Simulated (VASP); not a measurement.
# Nb2AlC (P6_3/mmc) in VASP: single point with r2SCAN

Aim: the single point of Nb2AlC with r2SCAN.

Program: VASP 6.6.1. These are calculated values, not measurements. Logs are shortened: lines on timing, memory, paths and dates and some standing lists are left out, and cuts for length are marked.

### 1 The structure

Symmetry: P6_3/mmc, No. 194, hexagonal system. Conventional cell: a = 3.105 Å, b = 3.105 Å, c = 13.952 Å, α = 90.00°, β = 90.00°, γ = 120.00°. Al (site symmetry -6m2) has 6 Nb at 2.87 Å and 6 Al at 3.10 Å as nearest neighbours. Nb (site symmetry 3m) has 3 C at 2.18 Å as nearest neighbours. C (site symmetry -3m) is surrounded by 6 Nb at 2.18 Å.

The cell is a database's computed one.

### 2 Single point, r2SCAN

Contents of POSCAR:

```
Nb2AlC
1.0
    3.1046333972      0.0000000000      0.0000000000
   -1.5523166986      2.6886913914      0.0000000000
    0.0000000000      0.0000000000     13.9516678448
Al Nb C
2 4 2
Direct
    0.3333333333      0.6666666667      0.7500000000
    0.6666666667      0.3333333333      0.2500000000
    0.3333333333      0.6666666667      0.0893522780
    0.6666666667      0.3333333333      0.5893522780
    0.6666666667      0.3333333333      0.9106477220
    0.3333333333      0.6666666667      0.4106477220
    0.0000000000      0.0000000000      0.0000000000
    0.0000000000      0.0000000000      0.5000000000
```

Contents of INCAR.step1:

```
SYSTEM = Nb2AlC
PREC = Accurate
ENCUT = 520
ISMEAR = -1
SIGMA = 0.02
LREAL = .False.
LASPH = .True.
NELM = 100
NBANDS = 43
GGA = PE
ALGO = Normal
EDIFF = 1E-4
LWAVE = .True.
LCHARG = .False.
```

Contents of INCAR.step2:

```
SYSTEM = Nb2AlC
PREC = Accurate
ENCUT = 520
EDIFF = 1E-6
ISMEAR = -1
SIGMA = 0.02
LREAL = .False.
LASPH = .True.
NELM = 100
ALGO = Normal
ISIF = 2
LWAVE = .False.
LCHARG = .False.
METAGGA = R2SCAN
LMIXTAU = .True.
NBANDS = 43
ISTART = 1
```

Contents of KPOINTS:

```
regular mesh
0
Gamma
  12 12 2
  0 0 0
```

Potentials or basis: VASP PAW PBE potentials, release 64 (Al, Nb_sv, C).

The run is started by

```bash
> cat potpaw_PBE.64/Al/POTCAR potpaw_PBE.64/Nb_sv/POTCAR potpaw_PBE.64/C/POTCAR > POTCAR
> cp INCAR.step1 INCAR
> mpirun -np 1 vasp_std > vasp.out
> cp INCAR.step2 INCAR
> mpirun -np 1 vasp_std > vasp.out
```

OUTCAR:

```text
SYSTEM = Nb2AlC
   PREC = Accurate
   ENCUT = 520
   EDIFF = 1E-6
   ISMEAR = -1
   LREAL = .False.
   LASPH = .True.
   NELM = 100
   ISIF = 2
   METAGGA = R2SCAN
   ISTART = 1

 ion  position               nearest neighbor table
   1  0.333  0.667  0.750-   4 2.87   5 2.87   4 2.87   5 2.87   4 2.87   5 2.87
   2  0.667  0.333  0.250-   3 2.87   6 2.87   3 2.87   6 2.87   3 2.87   6 2.87
   3  0.333  0.667  0.089-   7 2.18   7 2.18   7 2.18   2 2.87   2 2.87   2 2.87
   4  0.667  0.333  0.589-   8 2.18   8 2.18   8 2.18   1 2.87   1 2.87   1 2.87
   5  0.667  0.333  0.911-   7 2.18   7 2.18   7 2.18   1 2.87   1 2.87   1 2.87
   6  0.333  0.667  0.411-   8 2.18   8 2.18   8 2.18   2 2.87   2 2.87   2 2.87
   7  0.000  0.000  0.000-   3 2.18   5 2.18   3 2.18   5 2.18   5 2.18   3 2.18
   8  0.000  0.000  0.500-   4 2.18   6 2.18   6 2.18   4 2.18   4 2.18   6 2.18

  LATTYP: Found a hexagonal cell.
 ALAT       =     3.1046333972
 C/A-ratio  =     4.4938213502

  Lattice vectors:

 A1 = (   3.1046333972,   0.0000000000,   0.0000000000)
 A2 = (  -1.5523166986,   2.6886913914,   0.0000000000)
 A3 = (   0.0000000000,   0.0000000000,  13.9516678448)

Analysis of symmetry for initial positions (statically):
=====================================================================
 Subroutine PRICEL returns:
 Original cell was already a primitive cell.

 Routine SETGRP: Setting up the symmetry group for a
 hexagonal supercell.

 Subroutine GETGRP returns: Found 24 space group operations
 (whereof 12 operations were pure point group operations)
 out of a pool of 24 trial point group operations.

The static configuration has the point symmetry D_3d.
 The point group associated with its full space group is D_6h.

Analysis of symmetry for dynamics (positions and initial velocities):
=====================================================================
 Subroutine PRICEL returns:
 Original cell was already a primitive cell.

 Routine SETGRP: Setting up the symmetry group for a
 hexagonal supercell.

 Subroutine GETGRP returns: Found 24 space group operations
 (whereof 12 operations were pure point group operations)
 out of a pool of 24 trial point group operations.

The dynamic configuration has the point symmetry D_3d.
 The point group associated with its full space group is D_6h.

 Subroutine INISYM returns: Found 24 space group operations
 (whereof 12 operations are pure point group operations),
 and found     1 'primitive' translations

----------------------------------------------------------------------------------------

                                     Primitive cell
[... 113 lines left out ...]
   PSTRESS=    0.0 pullay stress
   NELECT =      66.0000    total number of electrons
   NUPDOWN=      -1.0000    fix difference up-down
   EMIN   =  10.00;   EMAX   =-10.00  energy-range for DOS
   EFERMI =   0.00;   METHOD = LEGACY
   ISMEAR =    -1;   SIGMA  =   0.02  broadening in eV -4-tet -1-fermi 0-gaus
   EFERMI_NEDOS =   21; number of points for ismear=-14 and -15
   IALGO  =     38    algorithm
   IMIX   =      4    mixing-type and parameters
     AMIX     =   0.40;   BMIX     =  1.00
     AMIX_MAG =   1.60;   BMIX_MAG =  1.00
  volume/ion in A,a.u.               =      14.56        98.24
  Fermi-wavevector in a.u.,A,eV,Ry     =   1.354764  2.560133 24.971939  1.835386
  Thomas-Fermi vector in A             =   2.481908
   LORBIT       =      0    0 simple, 1 ext, 2 COOP (PROOUT), +10 PAW based schemes
   METAGGA = R2SCAN    functional components
   LHFCALC =     F    Hartree Fock is set to
   AEXX    =    0.0000 exact exchange contribution
   IVDW    =     0    specifies the selected vdW correction
   LEPSILON=     F    determine dielectric tensor
   LRPA    =     F    only Hartree local field effects (RPA)
 non-spin polarized calculation
  energy-cutoff  :      520.00
  volume of cell :      116.46
 maximum number of plane-waves:      3160
 NGX is ok and might be reduce to    24
   NGX = 11   NGY = 11   NGZ = 51

 number of electron      66.0000003 magnetization

 Free energy of the ion-electron system (eV)
  ---------------------------------------------------
  ext. energy  EPLUGINS =         0.00000000
  ---------------------------------------------------
  free energy    TOTEN  =      -137.56488552 eV

  energy without entropy =     -137.56230231  energy(sigma->0) =     -137.56359391

 E-fermi :  10.4550     XC(G=0): -12.8763

 val. band max:       10.3596197834   @ k =   0.1667   0.0833   0.5000
 cond. band min:      10.4709602397   @ k =   0.1667   0.1667   0.0000
 fundamental gap:      0.1113404563
 Fermi energy:        10.4550076094

 k-point     1 :       0.0000    0.0000    0.0000
  band No.  band energies     occupation
      1     -46.6093      2.00000
      2     -46.6091      2.00000
      3     -46.5251      2.00000
      4     -46.5249      2.00000
      5     -22.3720      2.00000
      6     -22.3641      2.00000
[... 1093 lines left out ...]
     42      13.0479      0.00000
     43      14.4477      0.00000

 [... further k-points ...]

------------------------ aborting loop because EDIFF is reached ----------------------------------------

  FORCE on cell =-STRESS in cart. coord.  units (eV):
  Direction    XX          YY          ZZ          XY          YZ          ZX
  --------------------------------------------------------------------------------------
  -------------------------------------------------------------------------------------
  Total       -0.1895547     -0.1895547     -0.2264423     -0.0000000      0.0000000      0.0000000
  in kB       -2.6077607     -2.6077607     -3.1152350     -0.0000000      0.0000000      0.0000000
  external PRESSURE =      -2.7769188 kB  Pullay stress =       0.0000000 kB

 VOLUME and BASIS-vectors are now :
 -----------------------------------------------------------------------------
  energy-cutoff  :      520.00
  volume of cell :      116.46
      direct lattice vectors                 reciprocal lattice vectors
     3.104633397  0.000000000  0.000000000     0.322099221  0.185964072  0.000000000
    -1.552316699  2.688691391  0.000000000     0.000000000  0.371928144  0.000000000
     0.000000000  0.000000000 13.951667845     0.000000000  0.000000000  0.071676018

 POSITION                                       TOTAL-FORCE (eV/Angst)
 -----------------------------------------------------------------------------------
     -0.00000      1.79246     10.46375        -0.000000     -0.000000     -0.000000
      1.55232      0.89623      3.48792        -0.000000      0.000000      0.000000
     -0.00000      1.79246      1.24661         0.000000     -0.000000      0.002713
      1.55232      0.89623      8.22245         0.000000     -0.000000      0.002713
      1.55232      0.89623     12.70505         0.000000     -0.000000     -0.002713
     -0.00000      1.79246      5.72922         0.000000     -0.000000     -0.002713
      0.00000      0.00000      0.00000         0.000000     -0.000000      0.000000
      0.00000      0.00000      6.97583         0.000000     -0.000000      0.000000
 -----------------------------------------------------------------------------------
    total drift:                               -0.000000      0.000000     -0.000000

  FREE ENERGIE OF THE ION-ELECTRON SYSTEM (eV)
  ---------------------------------------------------
  free  energy   TOTEN  =      -137.5648855192 eV

  energy  without entropy=     -137.5623023066  energy(sigma->0) =     -137.56359391
```

OUTCAR.step1:

```text
SYSTEM = Nb2AlC
   PREC = Accurate
   ENCUT = 520
   ISMEAR = -1
   LREAL = .False.
   LASPH = .True.
[... 1352 lines left out ...]
     -0.00000      1.79246      5.72922         0.000000     -0.000000      0.089693
      0.00000      0.00000      0.00000        -0.000000     -0.000000      0.000000
      0.00000      0.00000      6.97583        -0.000000     -0.000000      0.000000
 -----------------------------------------------------------------------------------
    total drift:                               -0.000000      0.000000     -0.000000

  FREE ENERGIE OF THE ION-ELECTRON SYSTEM (eV)
  ---------------------------------------------------
  free  energy   TOTEN  =       -71.2116395958 eV

  energy  without entropy=      -71.2090380650  energy(sigma->0) =      -71.21033883
```

Run time: 8.2 min. Hardware: 1 thread of Intel Xeon Platinum 8488C (Sapphire Rapids), shared host; peak memory 0.35 GiB.

Results:

```
Free energy            : -137.5649 eV
Pressure               : -0.3 GPa
Band gap on the k mesh : none (metal or under the smearing width)
```

Forces on the atoms (eV/Å):
```
Al   0.000  0.000  0.000
Al   0.000  0.000  0.000
Nb   0.000  0.000  0.003
Nb   0.000  0.000  0.003
Nb   0.000  0.000 -0.003
Nb   0.000  0.000 -0.003
C    0.000  0.000  0.000
C    0.000  0.000  0.000
```

Levels at points of the mesh, in eV from the Fermi level:
```tsv
k point	band 31	band 32	band 33	band 34	band 35	band 36
(0.00, 0.00, 0.00)	-0.31	-0.31	-0.28	-0.28	1.06	1.06
(0.50, 0.00, 0.00)	-1.64	-1.51	1.08	1.50	1.68	1.80
(0.00, 0.00, 0.50)	-0.29	-0.29	-0.29	-0.29	1.11	1.11
(0.50, 0.00, 0.50)	-1.58	-1.58	1.53	1.53	1.69	1.69
```

Caveat: the PAW data sets were made with another functional, which shifts forces and pressure a little.
